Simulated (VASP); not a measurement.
# LiGa (Fd-3m) in VASP: further runs, part 2 of 2

VASP 6.6.1. Earlier steps stand in the parts before.

### Step 4. Single point, PBEsol

This run uses another cell than the first one, of 14.67 Å³/atom.

Input file INCAR:

```
SYSTEM = LiGa
ALGO = Normal ; EDIFF = 1E-6
ENCUT = 520 ; GGA = PS
ISIF = 2 ; ISMEAR = 0
LASPH = .TRUE. ; LCHARG = .TRUE.
LELF = .TRUE. ; LREAL = .FALSE.
LVHAR = .TRUE. ; LWAVE = .FALSE.
NBANDS = 24 ; NELM = 100
PREC = Accurate ; SIGMA = 0.1
```

Input file KPOINTS:

```
k-points
0
G
  12 12 12
  0 0 0
```

Input file POSCAR:

```
LiGa
1.0
    0.0000000000      3.0845000000      3.0845000000
    3.0845000000      0.0000000000      3.0845000000
    3.0845000000      3.0845000000      0.0000000000
Li Ga
2 2
Direct
    0.0000000000      0.0000000000      0.0000000000
    0.2500000000      0.2500000000      0.2500000000
    0.5000000000      0.5000000000      0.5000000000
    0.7500000000      0.7500000000      0.7500000000
```

Potentials or basis: VASP PAW PBE potentials, release 64 (Li_sv, Ga_d).

Command:

```console
cat potpaw_PBE.64/Li_sv/POTCAR potpaw_PBE.64/Ga_d/POTCAR > POTCAR
mpirun -np 1 vasp_std > vasp.out
```

OUTCAR:

```text
SYSTEM = LiGa
   EDIFF = 1E-6
   ENCUT = 520
   GGA = PS
   ISIF = 2
   ISMEAR = 0
   LASPH = .TRUE.
   LREAL = .FALSE.
   NELM = 100
   PREC = Accurate

 ion  position               nearest neighbor table
   1  0.000  0.000  0.000-   4 2.67   4 2.67   4 2.67   4 2.67
   2  0.250  0.250  0.250-   3 2.67   3 2.67   3 2.67   3 2.67
   3  0.500  0.500  0.500-   2 2.67   2 2.67   2 2.67   4 2.67   4 2.67   4 2.67   4 2.67   2 2.67

   4  0.750  0.750  0.750-   3 2.67   3 2.67   3 2.67   1 2.67   1 2.67   1 2.67   3 2.67   1 2.67

  LATTYP: Found a face centered cubic cell.
 ALAT       =     6.1690000000

  Lattice vectors:

 A1 = (   0.0000000000,   3.0845000000,   3.0845000000)
 A2 = (   3.0845000000,   0.0000000000,   3.0845000000)
 A3 = (   3.0845000000,   3.0845000000,   0.0000000000)

Analysis of symmetry for initial positions (statically):
=====================================================================
 Subroutine PRICEL returns:
 Original cell was already a primitive cell.

 Routine SETGRP: Setting up the symmetry group for a
 face centered cubic supercell.

 Subroutine GETGRP returns: Found 48 space group operations
 (whereof 24 operations were pure point group operations)
 out of a pool of 48 trial point group operations.

The static configuration has the point symmetry T_d .
 The point group associated with its full space group is O_h .

Analysis of symmetry for dynamics (positions and initial velocities):
=====================================================================
 Subroutine PRICEL returns:
 Original cell was already a primitive cell.

 Routine SETGRP: Setting up the symmetry group for a
 face centered cubic supercell.

 Subroutine GETGRP returns: Found 48 space group operations
 (whereof 24 operations were pure point group operations)
 out of a pool of 48 trial point group operations.

The dynamic configuration has the point symmetry T_d .
 The point group associated with its full space group is O_h .

 Subroutine INISYM returns: Found 48 space group operations
 (whereof 24 operations are pure point group operations),
 and found     1 'primitive' translations

----------------------------------------------------------------------------------------

                                     Primitive cell

  volume of cell :      58.6927

  direct lattice vectors                    reciprocal lattice vectors
     0.000000000  3.084500000  3.084500000    -0.162100827  0.162100827  0.162100827
     3.084500000  0.000000000  3.084500000     0.162100827 -0.162100827  0.162100827
     3.084500000  3.084500000  0.000000000     0.162100827  0.162100827 -0.162100827

  length of vectors
     4.362141733  4.362141733  4.362141733     0.280766868  0.280766868  0.280766868

  position of ions in fractional coordinates (direct lattice)
     0.000000000  0.000000000  0.000000000
     0.250000000  0.250000000  0.250000000
     0.500000000  0.500000000  0.500000000
     0.750000000  0.750000000  0.750000000

  ion indices of the primitive-cell ions
   primitive index   ion index
[... 21 lines left out ...]
     0.023397239  0.023397239  0.023397239

  Shift w.r.t. Gamma in fractional coordinates (k-lattice)
     0.000000000  0.000000000  0.000000000

 Subroutine IBZKPT returns following result:
 ===========================================

 Found     72 irreducible k-points:

 Following reciprocal coordinates:
            Coordinates               Weight
  0.000000  0.000000  0.000000      1.000000
  0.083333  0.000000  0.000000      8.000000
  0.166667  0.000000  0.000000      8.000000
  0.250000  0.000000  0.000000      8.000000
  0.333333  0.000000  0.000000      8.000000
  0.416667  0.000000  0.000000      8.000000
[... 16 lines left out ...]
  0.500000  0.166667  0.000000     24.000000
 -0.416667  0.166667  0.000000     24.000000
 [... further k-points ...]
   k-points           NKPTS =     72   k-points in BZ     NKDIM =     72   number of bands    NBANDS=     24
   number of dos      NEDOS =    301   number of ions     NIONS =      4
   total plane-waves  NPLWV =  32768
   dimension x,y,z NGX =    32 NGY =   32 NGZ =   32
   dimension x,y,z NGXF=    64 NGYF=   64 NGZF=   64
   ions per type =               2   2
   NGX,Y,Z   is equivalent  to a cutoff of  12.20, 12.20, 12.20 a.u.
   NGXF,Y,Z  is equivalent  to a cutoff of  24.39, 24.39, 24.39 a.u.
 SYSTEM =  LiGa
   PREC   = accura    normal or accurate (medium, high low for compatibility)
   ISTART =      0    job   : 0-new  1-cont  2-samecut
   ICHARG =      2    charge: 1-file 2-atom 10-const
   ISPIN  =      1    spin polarized calculation?
   LNONCOLLINEAR =      F non collinear calculations
   LSORBIT =      F    spin-orbit coupling
   LASPH  =      T    aspherical Exc in radial PAW
   ENCUT  =  520.0 eV  38.22 Ry    6.18 a.u.   8.11  8.11  8.11*2*pi/ulx,y,z
   NELM   =    100;   NELMIN=  2; NELMDL= -5     # of ELM steps
   EDIFF  = 0.1E-05   stopping-criterion for ELM
   LREAL  =      F    real-space projection
   EDIFFG = 0.1E-04   stopping-criterion for IOM
   NSW    =      0    number of steps for IOM
   IBRION =     -1    ionic relax: 0-MD 1-quasi-New 2-CG
   NFREE  =      0    steps in history (QN), initial steepest desc. (CG)
   ISIF   =      2    stress and relaxation
   ISYM   =      2    0-nonsym 1-usesym 2-fastsym
   POTIM  = 0.5000    time-step for ionic-motion
   TEBEG  =    0.0;   TEEND  =   0.0 temperature during run
   PSTRESS=    0.0 pullay stress
   NELECT =      32.0000    total number of electrons
   NUPDOWN=      -1.0000    fix difference up-down
   EMIN   =  10.00;   EMAX   =-10.00  energy-range for DOS
   EFERMI =   0.00;   METHOD = LEGACY
   ISMEAR =     0;   SIGMA  =   0.10  broadening in eV -4-tet -1-fermi 0-gaus
   EFERMI_NEDOS =   21; number of points for ismear=-14 and -15
   IALGO  =     38    algorithm
   IMIX   =      4    mixing-type and parameters
     AMIX     =   0.40;   BMIX     =  1.00
     AMIX_MAG =   1.60;   BMIX_MAG =  1.00
  volume/ion in A,a.u.               =      14.67        99.02
  Fermi-wavevector in a.u.,A,eV,Ry     =   1.337406  2.527332 24.336139  1.788656
  Thomas-Fermi vector in A             =   2.465957
   LORBIT       =      0    0 simple, 1 ext, 2 COOP (PROOUT), +10 PAW based schemes
   GGA     = PS    functional components
   LHFCALC =     F    Hartree Fock is set to
   AEXX    =    0.0000 exact exchange contribution
   IVDW    =     0    specifies the selected vdW correction
   LEPSILON=     F    determine dielectric tensor
   LRPA    =     F    only Hartree local field effects (RPA)
 non-spin polarized calculation
 Gauss-broadening in eV      SIGMA  =   0.10
  energy-cutoff  :      520.00
  volume of cell :       58.69
 maximum number of plane-waves:      1604
   NGX = 17   NGY = 17   NGZ = 17

 number of electron      31.9999979 magnetization

 Free energy of the ion-electron system (eV)
  ---------------------------------------------------
  ext. energy  EPLUGINS =         0.00000000
  ---------------------------------------------------
  free energy    TOTEN  =       -12.00823556 eV

  energy without entropy =      -12.00417314  energy(sigma->0) =      -12.00620435

 E-fermi :   5.4728     XC(G=0): -10.2478

 val. band max:        5.4690893636   @ k =   0.5000   0.4167   0.0000
 cond. band min:       5.4848932780   @ k =  -0.4167   0.4167   0.0000
 fundamental gap:      0.0158039143
 Fermi energy:         5.4728020405

 k-point     1 :       0.0000    0.0000    0.0000
  band No.  band energies     occupation
      1     -41.2338      2.00000
      2     -41.1774      2.00000
      3     -10.1308      2.00000
      4     -10.1308      2.00000
      5     -10.1308      2.00000
      6     -10.1071      2.00000
[... 637 lines left out ...]
     23      12.8566      0.00000
     24      15.6528      0.00000

 [... further k-points ...]

------------------------ aborting loop because EDIFF is reached ----------------------------------------

  FORCE on cell =-STRESS in cart. coord.  units (eV):
  Direction    XX          YY          ZZ          XY          YZ          ZX
  --------------------------------------------------------------------------------------
  -------------------------------------------------------------------------------------
  Total       -0.1037047     -0.1037047     -0.1037047     -0.0000000      0.0000000      0.0000000
  in kB       -2.8309016     -2.8309016     -2.8309016     -0.0000000      0.0000000      0.0000000
  external PRESSURE =      -2.8309016 kB  Pullay stress =       0.0000000 kB

 VOLUME and BASIS-vectors are now :
 -----------------------------------------------------------------------------
  energy-cutoff  :      520.00
  volume of cell :       58.69
      direct lattice vectors                 reciprocal lattice vectors
     0.000000000  3.084500000  3.084500000    -0.162100827  0.162100827  0.162100827
     3.084500000  0.000000000  3.084500000     0.162100827 -0.162100827  0.162100827
     3.084500000  3.084500000  0.000000000     0.162100827  0.162100827 -0.162100827

 POSITION                                       TOTAL-FORCE (eV/Angst)
 -----------------------------------------------------------------------------------
      0.00000      0.00000      0.00000        -0.000000     -0.000000     -0.000000
      1.54225      1.54225      1.54225         0.000000      0.000000      0.000000
      3.08450      3.08450      3.08450         0.000000     -0.000000     -0.000000
      4.62675      4.62675      4.62675        -0.000000      0.000000      0.000000
 -----------------------------------------------------------------------------------
    total drift:                                0.000000     -0.000000      0.000000

  FREE ENERGIE OF THE ION-ELECTRON SYSTEM (eV)
  ---------------------------------------------------
  free  energy   TOTEN  =       -12.0082355649 eV

  energy  without entropy=      -12.0041731446  energy(sigma->0) =      -12.00620435
```

OSZICAR:

```text
N       E                     dE             d eps       ncg     rms          rms(c)
DAV:   1     0.183431542310E+03    0.18343E+03   -0.14655E+04  3536   0.217E+03
DAV:   2     0.960761071791E+01   -0.17382E+03   -0.16610E+03  3696   0.433E+02
DAV:   3    -0.108086946426E+02   -0.20416E+02   -0.20156E+02  5280   0.108E+02
DAV:   4    -0.121629601131E+02   -0.13543E+01   -0.13305E+01  5248   0.230E+01
DAV:   5    -0.122166984563E+02   -0.53738E-01   -0.53702E-01  4712   0.372E+00    0.248E+00
DAV:   6    -0.120435841815E+02    0.17311E+00   -0.36155E-01  4400   0.864E+00    0.119E+00
DAV:   7    -0.120127188915E+02    0.30865E-01   -0.44475E-02  4912   0.224E+00    0.367E-01
DAV:   8    -0.120081998876E+02    0.45190E-02   -0.93017E-03  5952   0.936E-01    0.713E-02
DAV:   9    -0.120082456752E+02   -0.45788E-04   -0.58118E-04  4224   0.143E-01    0.551E-02
DAV:  10    -0.120082348218E+02    0.10853E-04   -0.83969E-05  5840   0.577E-02    0.208E-02
DAV:  11    -0.120082355649E+02   -0.74308E-06   -0.88656E-06  4272   0.194E-02
   1 F= -.12008236E+02 E0= -.12006204E+02  d E =-.406242E-02
```

stdout:

```text
POSCAR found type information on POSCAR LiGa
 POSCAR found :  2 types and       4 ions
 scaLAPACK will be used
 -----------------------------------------------------------------------------
|                                                                             |
|                                                                             |
|     You enforced a specific xc type in the INCAR file but a different       |
|     I HOPE YOU KNOW WHAT YOU ARE DOING!                                     |
|                                                                             |
 -----------------------------------------------------------------------------

 LDA part: xc-table for (Slater+PW92), standard interpolation
 POSCAR, INCAR and KPOINTS ok, starting setup
 FFT: planning ... GRIDC
 FFT: planning ... GRID_SOFT
 FFT: planning ... GRID
 WAVECAR not read
 entering main loop
```

Run time: 60 s. Hardware: 1 thread of Intel Xeon Platinum 8488C (Sapphire Rapids), shared host; peak memory 0.23 GiB.

Results:

```yaml
Free_energy: -12.0082 eV
Band_gap_on_the_k_mesh: zero (bands 16 and 17 overlap by 0.53 eV)
```

Levels at points of the mesh, in eV from the Fermi level:
| k point | band 14 | band 15 | band 16 | band 17 | band 18 | band 19 |
| --- | --- | --- | --- | --- | --- | --- |
| (0.00, 0.00, 0.00) | 0.44 | 0.44 | 0.44 | 0.59 | 0.97 | 0.97 |
| (0.50, 0.00, 0.00) | -6.40 | -1.08 | -1.08 | -0.08 | 0.86 | 0.86 |
| (0.50, 0.50, 0.00) | -7.33 | -3.36 | -3.36 | -0.03 | -0.03 | 7.48 |

Caveat: the cutoff is under 1.25 times the usual one of these potentials, so pressure, stress and relaxed cells hold a basis-set (Pulay) error; the PAW data sets were made with another functional, which shifts forces and pressure a little.

### Step 5. Single point, PBEsol (15.02 Å³/atom)

This run uses another cell than the first one, of 15.02 Å³/atom.

Input file INCAR:

```
SYSTEM = LiGa
  PREC = Accurate
  ENCUT = 520
  EDIFF = 1E-7
  ISMEAR = 0
  SIGMA = 0.1
  LREAL = .FALSE.
  LASPH = .TRUE.
  NELM = 60
  ALGO = Fast
  ISIF = 2
  LWAVE = .FALSE.
  LCHARG = .FALSE.
  GGA = PS
  NBANDS = 24
```

Input file KPOINTS:

```
regular mesh
0
G
  12 12 12
  0 0 0
```

Input file POSCAR:

```
LiGa
1.0
    0.0000000000      3.1083414939      3.1083414939
    3.1083414939      0.0000000000      3.1083414939
    3.1083414939      3.1083414939      0.0000000000
Li Ga
2 2
Direct
    0.0000000000      0.0000000000      0.0000000000
    0.2500000000      0.2500000000      0.2500000000
    0.5000000000      0.5000000000      0.5000000000
    0.7500000000      0.7500000000      0.7500000000
```

Potentials or basis: VASP PAW PBE potentials, release 64 (Li_sv, Ga_d).

Command:

```console
cat potpaw_PBE.64/Li_sv/POTCAR potpaw_PBE.64/Ga_d/POTCAR > POTCAR
mpirun -np 1 vasp_std > vasp.out
```

OUTCAR:

```text
SYSTEM = LiGa
   PREC = Accurate
   ENCUT = 520
   EDIFF = 1E-7
   ISMEAR = 0
   LREAL = .FALSE.
   LASPH = .TRUE.
   NELM = 60
   ISIF = 2
   GGA = PS

 ion  position               nearest neighbor table
   1  0.000  0.000  0.000-   4 2.69   4 2.69   4 2.69   4 2.69
   2  0.250  0.250  0.250-   3 2.69   3 2.69   3 2.69   3 2.69
   3  0.500  0.500  0.500-   2 2.69   4 2.69   2 2.69   2 2.69   2 2.69   4 2.69   4 2.69   4 2.69

   4  0.750  0.750  0.750-   1 2.69   3 2.69   3 2.69   3 2.69   3 2.69   1 2.69   1 2.69   1 2.69

  LATTYP: Found a face centered cubic cell.
 ALAT       =     6.2166829878
[... 850 lines left out ...]
  --------------------------------------------------------------------------------------
  -------------------------------------------------------------------------------------
  Total       -0.4873023     -0.4873023     -0.4873023     -0.0000000     -0.0000000      0.0000000
  in kB      -12.9984882    -12.9984882    -12.9984882     -0.0000000     -0.0000000      0.0000000
  external PRESSURE =     -12.9984882 kB  Pullay stress =       0.0000000 kB

 VOLUME and BASIS-vectors are now :
 -----------------------------------------------------------------------------
  energy-cutoff  :      520.00
  volume of cell :       60.06
      direct lattice vectors                 reciprocal lattice vectors
     0.000000000  3.108341494  3.108341494    -0.160857487  0.160857487  0.160857487
     3.108341494  0.000000000  3.108341494     0.160857487 -0.160857487  0.160857487
     3.108341494  3.108341494  0.000000000     0.160857487  0.160857487 -0.160857487

 POSITION                                       TOTAL-FORCE (eV/Angst)
 -----------------------------------------------------------------------------------
      0.00000      0.00000      0.00000        -0.000000     -0.000000     -0.000000
      1.55417      1.55417      1.55417         0.000000      0.000000      0.000000
      3.10834      3.10834      3.10834        -0.000000     -0.000000     -0.000000
      4.66251      4.66251      4.66251         0.000000      0.000000      0.000000
 -----------------------------------------------------------------------------------
    total drift:                                0.000000      0.000000      0.000000

  FREE ENERGIE OF THE ION-ELECTRON SYSTEM (eV)
  ---------------------------------------------------
  free  energy   TOTEN  =       -12.0021096690 eV

  energy  without entropy=      -11.9983786623  energy(sigma->0) =      -12.00024417
```

OSZICAR:

```text
N       E                     dE             d eps       ncg     rms          rms(c)
DAV:   1     0.184225802428E+03    0.18423E+03   -0.14624E+04  3488   0.215E+03
DAV:   2     0.957687863484E+01   -0.17465E+03   -0.16726E+03  3656   0.434E+02
DAV:   3    -0.107838473064E+02   -0.20361E+02   -0.20107E+02  5352   0.109E+02
[... 18 lines left out ...]
RMM:  22    -0.120021089934E+02   -0.55472E-06   -0.32761E-06  5062   0.851E-03    0.157E-04
RMM:  23    -0.120021093391E+02   -0.34574E-06   -0.23085E-06  4900   0.703E-03    0.269E-04
RMM:  24    -0.120021094707E+02   -0.13157E-06   -0.17914E-06  4741   0.583E-03    0.571E-05
RMM:  25    -0.120021095973E+02   -0.12664E-06   -0.12489E-06  4556   0.492E-03    0.361E-05
RMM:  26    -0.120021096690E+02   -0.71712E-07   -0.99056E-07  4407   0.424E-03
   1 F= -.12002110E+02 E0= -.12000244E+02  d E =-.373101E-02
```

stdout:

```text
POSCAR found type information on POSCAR LiGa
 POSCAR found :  2 types and       4 ions
[... 24 lines left out ...]
 num prob  num prob  num prob  num prob  num prob  num prob  num prob  num prob  num prob  num prob  num prob  num prob  num prob  num prob WARNING in EDDRMM: call to ZHEGV failed, returncode =   8  4     16
 num prob  num prob RMM:  24    -0.120021094707E+02   -0.13157E-06   -0.17914E-06  4741   0.583E-03    0.571E-05
 num prob  num prob  num prob  num prob  num prob  num prob  num prob  num prob RMM:  25    -0.120021095973E+02   -0.12664E-06   -0.12489E-06  4556   0.492E-03    0.361E-05
 num prob  num prob  num prob  num prob  num prob  num prob  num prob  num prob  num prob  num prob  num prob  num prob  num prob  num prob  num prob  num prob  num prob RMM:  26    -0.120021096690E+02   -0.71712E-07   -0.99056E-07  4407   0.424E-03
```

Run time: 5.4 min. Hardware: 1 thread of Intel Xeon Platinum 8488C (Sapphire Rapids), shared host; peak memory 0.25 GiB.

Results:

- Free energy: -12.0021 eV
- Band gap on the k mesh: zero (bands 16 and 17 overlap by 0.61 eV)

Levels at points of the mesh, in eV from the Fermi level:
| k point | band 14 | band 15 | band 16 | band 17 | band 18 | band 19 |
| --- | --- | --- | --- | --- | --- | --- |
| (0.00, 0.00, 0.00) | 0.44 | 0.46 | 0.46 | 0.46 | 1.00 | 1.00 |
| (0.50, 0.00, 0.00) | -6.30 | -1.03 | -1.03 | -0.14 | 0.90 | 0.90 |
| (0.50, 0.50, 0.00) | -7.22 | -3.26 | -3.26 | -0.04 | -0.04 | 7.38 |

Caveat: the cutoff is under 1.25 times the usual one of these potentials, so pressure, stress and relaxed cells hold a basis-set (Pulay) error; the PAW data sets were made with another functional, which shifts forces and pressure a little.

### Step 6. Overview

| cell | gap on the mesh (eV) |
| --- | --- |
| a = 4.309 Å, angles 60.0°, 4 atoms | none |
| a = 4.353 Å, angles 60.0°, 4 atoms | none |
| a = 4.362 Å, angles 60.0°, 4 atoms | none |
| a = 4.396 Å, angles 60.0°, 4 atoms | none |

Alike in all rows: task single point; level PBEsol; potentials or basis VASP PAW PBE potentials, release 64 (Li_sv, Ga_d); no spin polarisation; k mesh 12 × 12 × 12; cutoff (eV) 520; smearing gaussian 0.1 eV.

Caveats: the cutoff is under 1.25 times the usual one of these potentials, so pressure, stress and relaxed cells hold a basis-set (Pulay) error; the PAW data sets were made with another functional, which shifts forces and pressure a little.

Absolute energies hang on the potentials; compare differences alone.

The gap in the log of VASP goes by the Fermi energy; the results here count the filled bands.